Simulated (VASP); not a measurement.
# ZnNi (P4/mmm) in VASP: a series of runs

The runs below take ZnNi through single point, with r2SCAN.

Program: VASP 6.6.1. These are calculated values, not measurements. Logs are shortened: lines on timing, memory, paths and dates and some standing lists are left out, and cuts for length are marked.

## (1) The cell of the first run

It takes space group P4/mmm (No. 123, tetragonal). The conventional cell has a = 2.638 Å, b = 2.638 Å, c = 3.124 Å, α = 90.00°, β = 90.00°, γ = 90.00°. Zn (site symmetry 4/mmm) has 8 Ni at 2.43 Å and 6 Zn at 2.64 to 3.12 Å within 3.2 Å. Ni (site symmetry 4/mmm) has 8 Zn at 2.43 Å and 6 Ni at 2.64 to 3.12 Å within 3.2 Å.

## (2) Single point, r2SCAN (10.87 Å³/atom)

File POSCAR:

```
ZnNi
1.0
    2.6377422278      0.0000000000      0.0000000000
    0.0000000000      2.6377422278      0.0000000000
    0.0000000000      0.0000000000      3.1236572796
Zn Ni
1 1
Direct
    0.5000000000      0.5000000000      0.5000000000
    0.0000000000      0.0000000000      0.0000000000
```

File INCAR.step1:

```
PREC = Accurate
ENCUT = 520
ISMEAR = 0
SIGMA = 0.1
LREAL = F
LASPH = T
NELM = 60
NBANDS = 18
GGA = PE
ALGO = Normal
EDIFF = 1E-4
LWAVE = T
LCHARG = F
```

File INCAR.step2:

```
PREC = Accurate
ENCUT = 520
EDIFF = 1E-7
ISMEAR = 0
SIGMA = 0.1
LREAL = F
LASPH = T
NELM = 60
ALGO = Normal
ISIF = 2
LWAVE = F
LCHARG = F
METAGGA = R2SCAN
LMIXTAU = T
NBANDS = 18
ISTART = 1
```

File KPOINTS:

```
regular mesh
0
Gamma
  16 16 14
```

Potentials or basis: VASP PAW PBE potentials, release 64 (Zn, Ni).

On the command line:

```
cat potpaw_PBE.64/Zn/POTCAR potpaw_PBE.64/Ni/POTCAR > POTCAR
cp INCAR.step1 INCAR
mpirun -np 1 vasp_std > vasp.out
cp INCAR.step2 INCAR
mpirun -np 1 vasp_std > vasp.out
```

OUTCAR:

```text
PREC = Accurate
   ENCUT = 520
   EDIFF = 1E-7
   ISMEAR = 0
   LREAL = F
   LASPH = T
   NELM = 60
   ISIF = 2
   METAGGA = R2SCAN
   ISTART = 1

 ion  position               nearest neighbor table
   1  0.500  0.500  0.500-   2 2.43   2 2.43   2 2.43   2 2.43   2 2.43   2 2.43   2 2.43   2 2.43

   2  0.000  0.000  0.000-   1 2.43   1 2.43   1 2.43   1 2.43   1 2.43   1 2.43   1 2.43   1 2.43

  LATTYP: Found a simple tetragonal cell.
 ALAT       =     2.6377422278
 C/A-ratio  =     1.1842162766

  Lattice vectors:

 A1 = (   2.6377422278,   0.0000000000,   0.0000000000)
 A2 = (   0.0000000000,   2.6377422278,   0.0000000000)
 A3 = (   0.0000000000,   0.0000000000,   3.1236572796)

Analysis of symmetry for initial positions (statically):
=====================================================================
 Subroutine PRICEL returns:
 Original cell was already a primitive cell.

 Routine SETGRP: Setting up the symmetry group for a
 simple tetragonal supercell.

 Subroutine GETGRP returns: Found 16 space group operations
 (whereof 16 operations were pure point group operations)
 out of a pool of 16 trial point group operations.

The static configuration has the point symmetry D_4h.

Analysis of symmetry for dynamics (positions and initial velocities):
=====================================================================
 Subroutine PRICEL returns:
 Original cell was already a primitive cell.

 Routine SETGRP: Setting up the symmetry group for a
 simple tetragonal supercell.

 Subroutine GETGRP returns: Found 16 space group operations
 (whereof 16 operations were pure point group operations)
 out of a pool of 16 trial point group operations.

The dynamic configuration has the point symmetry D_4h.

 Subroutine INISYM returns: Found 16 space group operations
 (whereof 16 operations are pure point group operations),
 and found     1 'primitive' translations

----------------------------------------------------------------------------------------

                                     Primitive cell

  volume of cell :      21.7334

  direct lattice vectors                    reciprocal lattice vectors
     2.637742228  0.000000000  0.000000000     0.379112102  0.000000000  0.000000000
     0.000000000  2.637742228  0.000000000     0.000000000  0.379112102  0.000000000
     0.000000000  0.000000000  3.123657280     0.000000000  0.000000000  0.320137554

  length of vectors
     2.637742228  2.637742228  3.123657280     0.379112102  0.379112102  0.320137554

  position of ions in fractional coordinates (direct lattice)
     0.500000000  0.500000000  0.500000000
     0.000000000  0.000000000  0.000000000

  ion indices of the primitive-cell ions
   primitive index   ion index
                 1           1
                 2           2

----------------------------------------------------------------------------------------

 KPOINTS: regular mesh

Automatic generation of k-mesh.
 Grid dimensions read from file:
 generate k-points for:   16   16   14

 Generating k-lattice:

  Cartesian coordinates                     Fractional coordinates (reciprocal lattice)
     0.023694506  0.000000000  0.000000000     0.062500000  0.000000000  0.000000000
     0.000000000  0.023694506  0.000000000     0.000000000  0.062500000  0.000000000
     0.000000000  0.000000000  0.022866968     0.000000000  0.000000000  0.071428571

  Length of vectors
     0.023694506  0.023694506  0.022866968

  Shift w.r.t. Gamma in fractional coordinates (k-lattice)
     0.000000000  0.000000000  0.000000000

 Subroutine IBZKPT returns following result:
 ===========================================

 Found    360 irreducible k-points:

 Following reciprocal coordinates:
            Coordinates               Weight
  0.000000  0.000000  0.000000      1.000000
  0.062500  0.000000  0.000000      4.000000
  0.125000  0.000000  0.000000      4.000000
  0.187500  0.000000  0.000000      4.000000
  0.250000  0.000000  0.000000      4.000000
  0.312500  0.000000  0.000000      4.000000
[... 16 lines left out ...]
  0.437500  0.125000  0.000000      8.000000
  0.500000  0.125000  0.000000      4.000000
 [... further k-points ...]
   k-points           NKPTS =    360   k-points in BZ     NKDIM =    360   number of bands    NBANDS=     18
   number of dos      NEDOS =    301   number of ions     NIONS =      2
   total plane-waves  NPLWV =   9600
   dimension x,y,z NGX =    20 NGY =   20 NGZ =   24
   dimension x,y,z NGXF=    40 NGYF=   40 NGZF=   48
   ions per type =               1   1
   NGX,Y,Z   is equivalent  to a cutoff of  12.61, 12.61, 12.77 a.u.
   NGXF,Y,Z  is equivalent  to a cutoff of  25.21, 25.21, 25.55 a.u.
 SYSTEM =  unknown system
   PREC   = accura    normal or accurate (medium, high low for compatibility)
   ISTART =      1    job   : 0-new  1-cont  2-samecut
   ICHARG =      0    charge: 1-file 2-atom 10-const
   ISPIN  =      1    spin polarized calculation?
   LNONCOLLINEAR =      F non collinear calculations
   LSORBIT =      F    spin-orbit coupling
   LASPH  =      T    aspherical Exc in radial PAW
   ENCUT  =  520.0 eV  38.22 Ry    6.18 a.u.   4.90  4.90  5.81*2*pi/ulx,y,z
   NELM   =     60;   NELMIN=  2; NELMDL=  0     # of ELM steps
   EDIFF  = 0.1E-06   stopping-criterion for ELM
   LREAL  =      F    real-space projection
   EDIFFG = 0.1E-05   stopping-criterion for IOM
   NSW    =      0    number of steps for IOM
   IBRION =     -1    ionic relax: 0-MD 1-quasi-New 2-CG
   NFREE  =      0    steps in history (QN), initial steepest desc. (CG)
   ISIF   =      2    stress and relaxation
   ISYM   =      2    0-nonsym 1-usesym 2-fastsym
   POTIM  = 0.5000    time-step for ionic-motion
   TEBEG  =    0.0;   TEEND  =   0.0 temperature during run
   PSTRESS=    0.0 pullay stress
   NELECT =      22.0000    total number of electrons
   NUPDOWN=      -1.0000    fix difference up-down
   EMIN   =  10.00;   EMAX   =-10.00  energy-range for DOS
   EFERMI =   0.00;   METHOD = LEGACY
   ISMEAR =     0;   SIGMA  =   0.10  broadening in eV -4-tet -1-fermi 0-gaus
   EFERMI_NEDOS =   21; number of points for ismear=-14 and -15
   IALGO  =     38    algorithm
   IMIX   =      4    mixing-type and parameters
     AMIX     =   0.40;   BMIX     =  1.00
     AMIX_MAG =   1.60;   BMIX_MAG =  1.00
  volume/ion in A,a.u.               =      10.87        73.33
  Fermi-wavevector in a.u.,A,eV,Ry     =   1.643765  3.106265 36.762438  2.701963
  Thomas-Fermi vector in A             =   2.733844
   LORBIT       =      0    0 simple, 1 ext, 2 COOP (PROOUT), +10 PAW based schemes
   METAGGA = R2SCAN    functional components
   LHFCALC =     F    Hartree Fock is set to
   AEXX    =    0.0000 exact exchange contribution
   IVDW    =     0    specifies the selected vdW correction
   LEPSILON=     F    determine dielectric tensor
   LRPA    =     F    only Hartree local field effects (RPA)
 non-spin polarized calculation
 Gauss-broadening in eV      SIGMA  =   0.10
  energy-cutoff  :      520.00
  volume of cell :       21.73
 maximum number of plane-waves:       604
 NGX is ok and might be reduce to    20
   NGX =  9   NGY =  9   NGZ = 11

 number of electron      21.9999997 magnetization

 Free energy of the ion-electron system (eV)
  ---------------------------------------------------
  ext. energy  EPLUGINS =         0.00000000
  ---------------------------------------------------
  free energy    TOTEN  =       -21.30523198 eV

  energy without entropy =      -21.30266015  energy(sigma->0) =      -21.30394606

 E-fermi :   7.0304     XC(G=0): -14.5694

 val. band max:        7.0298090209   @ k =   0.3125   0.1250   0.4286
 cond. band min:       7.0374755841   @ k =   0.3750   0.3750   0.2857
 fundamental gap:      0.0076665632
 Fermi energy:         7.0304427791

 k-point     1 :       0.0000    0.0000    0.0000
  band No.  band energies     occupation
      1      -4.2736      2.00000
      2      -1.3608      2.00000
      3      -1.2882      2.00000
      4      -0.2845      2.00000
      5      -0.2845      2.00000
      6      -0.0714      2.00000
[... 10 lines left out ...]
     17      26.1452      0.00000
     18      31.6182      0.00000

 k-point     2 :       0.0625    0.0000    0.0000
  band No.  band energies     occupation
      1      -4.1800      2.00000
      2      -1.3401      2.00000
      3      -1.2667      2.00000
      4      -0.3024      2.00000
      5      -0.2789      2.00000
      6      -0.0850      2.00000
[... 10 lines left out ...]
     17      26.7167      0.00000
     18      31.2785      0.00000

 k-point     3 :       0.1250    0.0000    0.0000
  band No.  band energies     occupation
      1      -3.9022      2.00000
      2      -1.2855      2.00000
      3      -1.1987      2.00000
      4      -0.3530      2.00000
      5      -0.2629      2.00000
      6      -0.1234      2.00000
[... 10 lines left out ...]
     17      28.4937      0.00000
     18      30.0413      0.00000

 k-point     4 :       0.1875    0.0000    0.0000
  band No.  band energies     occupation
      1      -3.4510      2.00000
      2      -1.2106      2.00000
      3      -1.0813      2.00000
      4      -0.4278      2.00000
      5      -0.2387      2.00000
      6      -0.1804      2.00000
[... 10 lines left out ...]
     17      28.2264      0.00000
     18      28.9878      0.00000

 k-point     5 :       0.2500    0.0000    0.0000
  band No.  band energies     occupation
      1      -2.8521      2.00000
      2      -1.1216      2.00000
      3      -0.9165      2.00000
      4      -0.5146      2.00000
      5      -0.2469      2.00000
      6      -0.2101      2.00000
[... 10 lines left out ...]
     17      26.2880      0.00000
     18      27.1455      0.00000

 k-point     6 :       0.3125    0.0000    0.0000
  band No.  band energies     occupation
      1      -2.1741      2.00000
      2      -1.0221      2.00000
      3      -0.6791      2.00000
      4      -0.6000      2.00000
      5      -0.3126      2.00000
      6      -0.1811      2.00000
[... 10 lines left out ...]
     17      24.8910      0.00000
     18      25.6561      0.00000

 k-point     7 :       0.3750    0.0000    0.0000
  band No.  band energies     occupation
      1      -1.6002      2.00000
      2      -0.9194      2.00000
      3      -0.6714      2.00000
      4      -0.3678      2.00000
      5      -0.2432      2.00000
      6      -0.1564      2.00000
[... 10 lines left out ...]
     17      23.8630      0.00000
     18      25.7477      0.00000

 k-point     8 :       0.4375    0.0000    0.0000
  band No.  band energies     occupation
      1      -1.3180      2.00000
      2      -0.8383      2.00000
      3      -0.7185      2.00000
      4      -0.4043      2.00000
      5      -0.1398      2.00000
      6       0.4853      2.00000
[... 10 lines left out ...]
     17      23.6130      0.00000
     18      26.3642      0.00000
[... 229 lines left out ...]
     17      28.5883      0.00000
     18      28.7144      0.00000

 k-point    20 :       0.2500    0.1250    0.0000
  band No.  band energies     occupation
      1      -2.5234      2.00000
      2      -1.0289      2.00000
      3      -0.8904      2.00000
      4      -0.5266      2.00000
      5      -0.2998      2.00000
      6      -0.2684      2.00000
[... 10 lines left out ...]
     17      26.8029      0.00000
     18      28.2073      0.00000

 k-point    21 :       0.3125    0.1250    0.0000
  band No.  band energies     occupation
      1      -1.8946      2.00000
      2      -0.9510      2.00000
      3      -0.7342      2.00000
      4      -0.6168      2.00000
      5      -0.2873      2.00000
      6      -0.2044      2.00000
[... 10 lines left out ...]
     17      25.1396      0.00000
     18      26.5306      0.00000

 k-point    22 :       0.3750    0.1250    0.0000
  band No.  band energies     occupation
      1      -1.3855      2.00000
      2      -0.8804      2.00000
      3      -0.6923      2.00000
      4      -0.6792      2.00000
      5      -0.2765      2.00000
      6       0.2050      2.00000
[... 10 lines left out ...]
     17      23.6672      0.00000
     18      24.8394      0.00000

 k-point    23 :       0.4375    0.1250    0.0000
  band No.  band energies     occupation
      1      -1.1124      2.00000
      2      -0.8290      2.00000
      3      -0.7422      2.00000
      4      -0.7070      2.00000
      5      -0.2694      2.00000
      6       0.9838      2.00000
[... 10 lines left out ...]
     17      22.4403      0.00000
     18      23.3060      0.00000

 k-point    24 :       0.5000    0.1250    0.0000
  band No.  band energies     occupation
      1      -1.0272      2.00000
      2      -0.8091      2.00000
      3      -0.7596      2.00000
      4      -0.7313      2.00000
      5      -0.2669      2.00000
      6       1.6044      2.00000
[... 10 lines left out ...]
     17      21.6114      0.00000
     18      22.3626      0.00000

 [... further k-points ...]

------------------------ aborting loop because EDIFF is reached ----------------------------------------

  FORCE on cell =-STRESS in cart. coord.  units (eV):
  Direction    XX          YY          ZZ          XY          YZ          ZX
  --------------------------------------------------------------------------------------
  -------------------------------------------------------------------------------------
  Total        1.8180321      1.8180321      1.7781450      0.0000000     -0.0000000      0.0000000
  in kB      134.0244566    134.0244566    131.0839977      0.0000000     -0.0000000      0.0000000
  external PRESSURE =     133.0443036 kB  Pullay stress =       0.0000000 kB

 VOLUME and BASIS-vectors are now :
 -----------------------------------------------------------------------------
  energy-cutoff  :      520.00
  volume of cell :       21.73
      direct lattice vectors                 reciprocal lattice vectors
     2.637742228  0.000000000  0.000000000     0.379112102  0.000000000  0.000000000
     0.000000000  2.637742228  0.000000000     0.000000000  0.379112102  0.000000000
     0.000000000  0.000000000  3.123657280     0.000000000  0.000000000  0.320137554

 POSITION                                       TOTAL-FORCE (eV/Angst)
 -----------------------------------------------------------------------------------
      1.31887      1.31887      1.56183         0.000000      0.000000      0.000000
      0.00000      0.00000      0.00000         0.000000      0.000000      0.000000
 -----------------------------------------------------------------------------------
    total drift:                               -0.000000      0.000000      0.000000

  FREE ENERGIE OF THE ION-ELECTRON SYSTEM (eV)
  ---------------------------------------------------
  free  energy   TOTEN  =       -21.3052319767 eV

  energy  without entropy=      -21.3026601458  energy(sigma->0) =      -21.30394606
```

It took 11 min on 1 thread of Intel Xeon 8259CL, shared host; peak memory 0.26 GiB.

Results:

```
Free energy            : -21.3052 eV
Pressure               : 13.3 GPa
Band gap on the k mesh : zero (bands 11 and 12 overlap by 6.90 eV)
```

Caveat: the cell stands under pressure; the PAW data sets were made with another functional, which shifts forces and pressure a little.

(Continued in part 2 of 2.)
